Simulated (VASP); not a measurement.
# Li (Im-3m) in VASP: notebook

Runs on Li. Level: PBE. Tasks: single point.

Program: VASP 6.6.1. These are calculated values, not measurements. Logs are shortened: lines on timing, memory, paths and dates and some standing lists are left out, and cuts for length are marked.

## Step 1: Starting point

Symmetry: Im-3m, No. 229, cubic system. Conventional cell: a = 3.438 Å, b = 3.438 Å, c = 3.438 Å, α = 90.00°, β = 90.00°, γ = 90.00°. Li (site symmetry m-3m) is surrounded by 8 Li at 2.98 Å.

## Step 2: Single point, PBE

Contents of INCAR:

```
SYSTEM = Li
PREC = Accurate
ENCUT = 520
EDIFF = 1E-6
ISMEAR = -1
SIGMA = 0.05
LREAL = .False.
LASPH = .True.
NELM = 80
ALGO = Normal
ISIF = 2
LWAVE = .False.
LCHARG = .False.
GGA = PE
NBANDS = 8
```

Contents of KPOINTS:

```
Automatic mesh
0
Gamma
  12 12 12
  0 0 0
```

Contents of POSCAR:

```
Li
1.0
   -1.7188307657      1.7188307657      1.7188307657
    1.7188307657     -1.7188307657      1.7188307657
    1.7188307657      1.7188307657     -1.7188307657
Li
1
Direct
    0.0000000000      0.0000000000      0.0000000000
```

Potentials or basis: VASP PAW PBE potentials, release 64 (Li_sv).

Command:

```sh
$ cat potpaw_PBE.64/Li_sv/POTCAR > POTCAR
$ mpirun -np 1 vasp_std > vasp.out
```

OUTCAR:

```text
SYSTEM = Li
   PREC = Accurate
   ENCUT = 520
   EDIFF = 1E-6
   ISMEAR = -1
   LREAL = .False.
   LASPH = .True.
   NELM = 80
   ISIF = 2
   GGA = PE

 ion  position               nearest neighbor table
   1  0.000  0.000  0.000-

  LATTYP: Found a body centered cubic cell.
 ALAT       =     3.4376615314

  Lattice vectors:

 A1 = (  -1.7188307657,   1.7188307657,   1.7188307657)
 A2 = (   1.7188307657,  -1.7188307657,   1.7188307657)
 A3 = (   1.7188307657,   1.7188307657,  -1.7188307657)

Analysis of symmetry for initial positions (statically):
=====================================================================
 Subroutine PRICEL returns:
 Original cell was already a primitive cell.

 Routine SETGRP: Setting up the symmetry group for a
 body centered cubic supercell.

 Subroutine GETGRP returns: Found 48 space group operations
 (whereof 48 operations were pure point group operations)
 out of a pool of 48 trial point group operations.

The static configuration has the point symmetry O_h .

Analysis of symmetry for dynamics (positions and initial velocities):
=====================================================================
 Subroutine PRICEL returns:
 Original cell was already a primitive cell.

 Routine SETGRP: Setting up the symmetry group for a
 body centered cubic supercell.

 Subroutine GETGRP returns: Found 48 space group operations
 (whereof 48 operations were pure point group operations)
 out of a pool of 48 trial point group operations.

The dynamic configuration has the point symmetry O_h .

 Subroutine INISYM returns: Found 48 space group operations
 (whereof 48 operations are pure point group operations),
 and found     1 'primitive' translations

----------------------------------------------------------------------------------------

                                     Primitive cell

  volume of cell :      20.3123

  direct lattice vectors                    reciprocal lattice vectors
    -1.718830766  1.718830766  1.718830766     0.000000000  0.290895421  0.290895421
     1.718830766 -1.718830766  1.718830766     0.290895421  0.000000000  0.290895421
     1.718830766  1.718830766 -1.718830766     0.290895421  0.290895421  0.000000000

  length of vectors
     2.977102216  2.977102216  2.977102216     0.411388250  0.411388250  0.411388250

  position of ions in fractional coordinates (direct lattice)
     0.000000000  0.000000000  0.000000000

  ion indices of the primitive-cell ions
   primitive index   ion index
                 1           1

----------------------------------------------------------------------------------------

 KPOINTS: Automatic mesh

Automatic generation of k-mesh.
 Grid dimensions read from file:
 generate k-points for:   12   12   12

 Generating k-lattice:

  Cartesian coordinates                     Fractional coordinates (reciprocal lattice)
     0.000000000  0.024241285  0.024241285     0.083333333  0.000000000  0.000000000
     0.024241285  0.000000000  0.024241285     0.000000000  0.083333333  0.000000000
     0.024241285  0.024241285  0.000000000     0.000000000  0.000000000  0.083333333

  Length of vectors
     0.034282354  0.034282354  0.034282354

  Shift w.r.t. Gamma in fractional coordinates (k-lattice)
     0.000000000  0.000000000  0.000000000

 Subroutine IBZKPT returns following result:
 ===========================================

 Found     72 irreducible k-points:

 Following reciprocal coordinates:
            Coordinates               Weight
  0.000000  0.000000  0.000000      1.000000
  0.083333  0.000000  0.000000     12.000000
  0.166667  0.000000  0.000000     12.000000
  0.250000  0.000000  0.000000     12.000000
  0.333333  0.000000  0.000000     12.000000
  0.416667  0.000000  0.000000     12.000000
[... 16 lines left out ...]
  0.333333  0.083333  0.083333     24.000000
  0.416667  0.083333  0.083333     12.000000
 [... further k-points ...]
   k-points           NKPTS =     72   k-points in BZ     NKDIM =     72   number of bands    NBANDS=      8
   number of dos      NEDOS =    301   number of ions     NIONS =      1
   total plane-waves  NPLWV =  13824
   dimension x,y,z NGX =    24 NGY =   24 NGZ =   24
   dimension x,y,z NGXF=    48 NGYF=   48 NGZF=   48
   ions per type =               1
   NGX,Y,Z   is equivalent  to a cutoff of  13.40, 13.40, 13.40 a.u.
   NGXF,Y,Z  is equivalent  to a cutoff of  26.80, 26.80, 26.80 a.u.
 SYSTEM =  Li
   PREC   = accura    normal or accurate (medium, high low for compatibility)
   ISTART =      0    job   : 0-new  1-cont  2-samecut
   ICHARG =      2    charge: 1-file 2-atom 10-const
   ISPIN  =      1    spin polarized calculation?
   LNONCOLLINEAR =      F non collinear calculations
   LSORBIT =      F    spin-orbit coupling
   LASPH  =      T    aspherical Exc in radial PAW
   ENCUT  =  520.0 eV  38.22 Ry    6.18 a.u.   5.54  5.54  5.54*2*pi/ulx,y,z
   NELM   =     80;   NELMIN=  2; NELMDL= -5     # of ELM steps
   EDIFF  = 0.1E-05   stopping-criterion for ELM
   LREAL  =      F    real-space projection
   EDIFFG = 0.1E-04   stopping-criterion for IOM
   NSW    =      0    number of steps for IOM
   IBRION =     -1    ionic relax: 0-MD 1-quasi-New 2-CG
   NFREE  =      0    steps in history (QN), initial steepest desc. (CG)
   ISIF   =      2    stress and relaxation
   ISYM   =      2    0-nonsym 1-usesym 2-fastsym
   POTIM  = 0.5000    time-step for ionic-motion
   TEBEG  =    0.0;   TEEND  =   0.0 temperature during run
   PSTRESS=    0.0 pullay stress
   NELECT =       3.0000    total number of electrons
   NUPDOWN=      -1.0000    fix difference up-down
   EMIN   =  10.00;   EMAX   =-10.00  energy-range for DOS
   EFERMI =   0.00;   METHOD = LEGACY
   ISMEAR =    -1;   SIGMA  =   0.05  broadening in eV -4-tet -1-fermi 0-gaus
   EFERMI_NEDOS =   21; number of points for ismear=-14 and -15
   IALGO  =     38    algorithm
   IMIX   =      4    mixing-type and parameters
     AMIX     =   0.40;   BMIX     =  1.00
     AMIX_MAG =   1.60;   BMIX_MAG =  1.00
  volume/ion in A,a.u.               =      20.31       137.07
  Fermi-wavevector in a.u.,A,eV,Ry     =   0.865357  1.635288 10.188631  0.748843
  Thomas-Fermi vector in A             =   1.983589
   LORBIT       =      0    0 simple, 1 ext, 2 COOP (PROOUT), +10 PAW based schemes
   GGA     = PE    functional components
   LHFCALC =     F    Hartree Fock is set to
   AEXX    =    0.0000 exact exchange contribution
   IVDW    =     0    specifies the selected vdW correction
   LEPSILON=     F    determine dielectric tensor
   LRPA    =     F    only Hartree local field effects (RPA)
 non-spin polarized calculation
  energy-cutoff  :      520.00
  volume of cell :       20.31
 maximum number of plane-waves:       567
 NGX is ok and might be reduce to    24
   NGX = 11   NGY = 11   NGZ = 11

 number of electron       3.0000000 magnetization

 Free energy of the ion-electron system (eV)
  ---------------------------------------------------
  ext. energy  EPLUGINS =         0.00000000
  ---------------------------------------------------
  free energy    TOTEN  =        -1.90290991 eV

  energy without entropy =       -1.89717198  energy(sigma->0) =       -1.90004095

 E-fermi :   0.6182     XC(G=0):  -7.0391

 val. band max:        0.5901680115   @ k =   0.2500   0.2500   0.0000
 cond. band min:       0.6447742183   @ k =  -0.3333   0.4167   0.1667
 fundamental gap:      0.0546062068
 Fermi energy:         0.6182135874

 k-point     1 :       0.0000    0.0000    0.0000
  band No.  band energies     occupation
      1     -45.9128      2.00000
      2      -2.9382      2.00000
      3      15.2026      0.00000
      4      15.2026      0.00000
      5      15.2026      0.00000
      6      19.9696      0.00000
      7      19.9696      0.00000
      8      19.9697      0.00000

 k-point     2 :       0.0833    0.0000    0.0000
  band No.  band energies     occupation
      1     -45.9116      2.00000
      2      -2.8068      2.00000
      3      14.3058      0.00000
      4      14.5816      0.00000
      5      14.9742      0.00000
      6      18.3730      0.00000
      7      18.5777      0.00000
      8      20.0206      0.00000

 k-point     3 :       0.1667    0.0000    0.0000
  band No.  band energies     occupation
      1     -45.9081      2.00000
      2      -2.4127      2.00000
      3      11.9598      0.00000
      4      13.4461      0.00000
      5      14.3676      0.00000
      6      17.0342      0.00000
      7      17.4781      0.00000
      8      19.7976      0.00000

 k-point     4 :       0.2500    0.0000    0.0000
  band No.  band energies     occupation
      1     -45.9032      2.00000
      2      -1.7569      2.00000
      3       9.3020      0.00000
      4      12.4018      0.00000
      5      13.6297      0.00000
      6      15.8126      0.00000
      7      17.3029      0.00000
      8      20.2648      0.00000

 k-point     5 :       0.3333    0.0000    0.0000
  band No.  band energies     occupation
      1     -45.8984      2.00000
      2      -0.8554      2.00000
      3       6.8602      0.00000
      4      11.6136      0.00000
      5      12.9942      0.00000
      6      14.9359      0.00000
      7      17.4170      0.00000
      8      21.2091      0.00000

 k-point     6 :       0.4167    0.0000    0.0000
  band No.  band energies     occupation
      1     -45.8949      2.00000
      2       0.2009      1.99953
      3       4.8542      0.00000
      4      11.1298      0.00000
      5      12.5812      0.00000
      6      14.4089      0.00000
      7      17.6176      0.00000
      8      22.4125      0.00000

 k-point     7 :       0.5000    0.0000    0.0000
  band No.  band energies     occupation
      1     -45.8936      2.00000
      2       0.8648      0.01434
      3       3.8704      0.00000
      4      10.9671      0.00000
      5      12.4392      0.00000
      6      14.2332      0.00000
      7      17.7154      0.00000
      8      23.1836      0.00000

 k-point     8 :       0.0833    0.0833    0.0000
  band No.  band energies     occupation
      1     -45.9092      2.00000
      2      -2.5440      2.00000
      3      13.1962      0.00000
      4      13.2261      0.00000
      5      14.2658      0.00000
      6      17.6182      0.00000
      7      17.8930      0.00000
      8      19.8485      0.00000

 k-point     9 :       0.1667    0.0833    0.0000
  band No.  band energies     occupation
      1     -45.9050      2.00000
      2      -2.0177      2.00000
      3      10.6473      0.00000
      4      12.1277      0.00000
      5      13.3678      0.00000
      6      17.2672      0.00000
      7      17.3873      0.00000
      8      20.0608      0.00000

 k-point    10 :       0.2500    0.0833    0.0000
  band No.  band energies     occupation
      1     -45.9002      2.00000
      2      -1.2331      2.00000
      3       8.0782      0.00000
      4      11.2441      0.00000
      5      12.5565      0.00000
      6      16.5953      0.00000
      7      17.4606      0.00000
      8      20.7246      0.00000
[... 78 lines left out ...]
 k-point    18 :       0.3333    0.2500    0.0000
  band No.  band energies     occupation
      1     -45.8918      2.00000
      2       1.7407      0.00000
      3       4.0514      0.00000
      4       7.2617      0.00000
      5      11.2780      0.00000
      6      18.4916      0.00000
      7      19.7588      0.00000
      8      21.4073      0.00000

 k-point    19 :       0.3333    0.3333    0.0000
  band No.  band energies     occupation
      1     -45.8912      2.00000
      2       2.9478      0.00000
      3       2.9478      0.00000
      4       6.7201      0.00000
      5      11.2046      0.00000
      6      19.7526      0.00000
      7      19.7526      0.00000
      8      20.1846      0.00000

 k-point    20 :       0.0833    0.0833    0.0833
  band No.  band energies     occupation
      1     -45.9060      2.00000
      2      -2.1499      2.00000
      3      12.0097      0.00000
      4      12.0097      0.00000
      5      12.3239      0.00000
      6      18.0787      0.00000
      7      18.0787      0.00000
      8      21.5113      0.00000

 k-point    21 :       0.1667    0.0833    0.0833
  band No.  band energies     occupation
      1     -45.9017      2.00000
      2      -1.4926      2.00000
      3       9.3929      0.00000
      4      10.9407      0.00000
      5      11.4734      0.00000
      6      18.2583      0.00000
      7      18.4813      0.00000
      8      21.4065      0.00000

 k-point    22 :       0.2500    0.0833    0.0833
  band No.  band energies     occupation
      1     -45.8975      2.00000
      2      -0.5834      2.00000
      3       6.9568      0.00000
      4      10.1393      0.00000
      5      10.8518      0.00000
      6      18.0690      0.00000
      7      18.7617      0.00000
      8      21.8972      0.00000

 k-point    23 :       0.3333    0.0833    0.0833
  band No.  band energies     occupation
      1     -45.8943      2.00000
      2       0.5006      1.82610
      3       4.9306      0.00000
      4       9.6488      0.00000
      5      10.4684      0.00000
      6      17.7983      0.00000
      7      19.0113      0.00000
      8      22.9493      0.00000

 k-point    24 :       0.4167    0.0833    0.0833
  band No.  band energies     occupation
      1     -45.8932      2.00000
      2       1.2137      0.00001
      3       3.9001      0.00000
      4       9.4840      0.00000
      5      10.3388      0.00000
      6      17.6878      0.00000
      7      19.1244      0.00000
      8      23.6954      0.00000

 [... further k-points ...]
[... 5 lines left out ...]
  --------------------------------------------------------------------------------------
  -------------------------------------------------------------------------------------
  Total       -0.0096005     -0.0096005     -0.0096005      0.0000000      0.0000000      0.0000000
  in kB       -0.7572616     -0.7572616     -0.7572616      0.0000000      0.0000000      0.0000000
  external PRESSURE =      -0.7572616 kB  Pullay stress =       0.0000000 kB

 VOLUME and BASIS-vectors are now :
 -----------------------------------------------------------------------------
  energy-cutoff  :      520.00
  volume of cell :       20.31
      direct lattice vectors                 reciprocal lattice vectors
    -1.718830766  1.718830766  1.718830766     0.000000000  0.290895421  0.290895421
     1.718830766 -1.718830766  1.718830766     0.290895421  0.000000000  0.290895421
     1.718830766  1.718830766 -1.718830766     0.290895421  0.290895421  0.000000000

 POSITION                                       TOTAL-FORCE (eV/Angst)
 -----------------------------------------------------------------------------------
      0.00000      0.00000      0.00000        -0.000000      0.000000     -0.000000
 -----------------------------------------------------------------------------------
    total drift:                               -0.000000      0.000000     -0.000000

  FREE ENERGIE OF THE ION-ELECTRON SYSTEM (eV)
  ---------------------------------------------------
  free  energy   TOTEN  =        -1.9029099131 eV

  energy  without entropy=       -1.8971719817  energy(sigma->0) =       -1.90004095
```

Run time: 8.5 s. Hardware: 1 thread of Intel Xeon Platinum 8175M at 2.50GHz (Skylake/Cascade Lake), shared host; peak memory 0.13 GiB.

Results:

```
Free energy            : -1.9029 eV
Band gap on the k mesh : none (metal or under the smearing width)
```

Levels at points of the mesh, in eV from the Fermi level:
```
           k point  band 1  band 2  band 3  band 4
(0.00, 0.00, 0.00)  -46.53   -3.56   14.58   14.58
(0.50, 0.00, 0.00)  -46.51    0.25    3.25   10.35
(0.50, 0.50, 0.50)  -46.50    5.51    5.51    5.51
```

Caveat: the cutoff is under 1.25 times the usual one of these potentials, so pressure, stress and relaxed cells hold a basis-set (Pulay) error.

## Step 3: Single point, PBE

This run uses another cell than the first one, of 20.96 Å³/atom, 1.032 times its volume.

Contents of INCAR:

```
SYSTEM = Li
ALGO = Normal
EDIFF = 1E-6
ENCUT = 520
GGA = PE
ISIF = 2
ISMEAR = -1
LASPH = .True.
LCHARG = .False.
LREAL = .False.
LWAVE = .False.
NBANDS = 8
NELM = 100
PREC = Accurate
SIGMA = 0.05
```

Contents of KPOINTS:

```
k-points
0
Gamma
  12 12 12
  0 0 0
```

Contents of POSCAR:

```
Li
1.0
   -1.7369250508      1.7369250508      1.7369250508
    1.7369250508     -1.7369250508      1.7369250508
    1.7369250508      1.7369250508     -1.7369250508
Li
1
Direct
    0.0000000000      0.0000000000      0.0000000000
```

Potentials or basis: VASP PAW PBE potentials, release 64 (Li_sv).

Command:

```sh
$ cat potpaw_PBE.64/Li_sv/POTCAR > POTCAR
$ mpirun -np 1 vasp_std > vasp.out
```

Wall time 7 s (1 thread of Intel Xeon Platinum 8175M at 2.50GHz (Skylake/Cascade Lake), shared host); peak memory 0.13 GiB.

The run converged. Its results:

| Quantity | Value |
| --- | --- |
| Free energy | -1.9022 eV |
| Band gap on the k mesh | none (metal or under the smearing width) |

Levels at points of the mesh, in eV from the Fermi level:
| k point | band 1 | band 2 | band 3 | band 4 |
| --- | --- | --- | --- | --- |
| (0.00, 0.00, 0.00) | -46.58 | -3.51 | 14.26 | 14.26 |
| (0.50, 0.00, 0.00) | -46.56 | 0.26 | 3.15 | 10.13 |
| (0.50, 0.50, 0.50) | -46.55 | 5.40 | 5.40 | 5.40 |

Caveat: the cutoff is under 1.25 times the usual one of these potentials, so pressure, stress and relaxed cells hold a basis-set (Pulay) error.
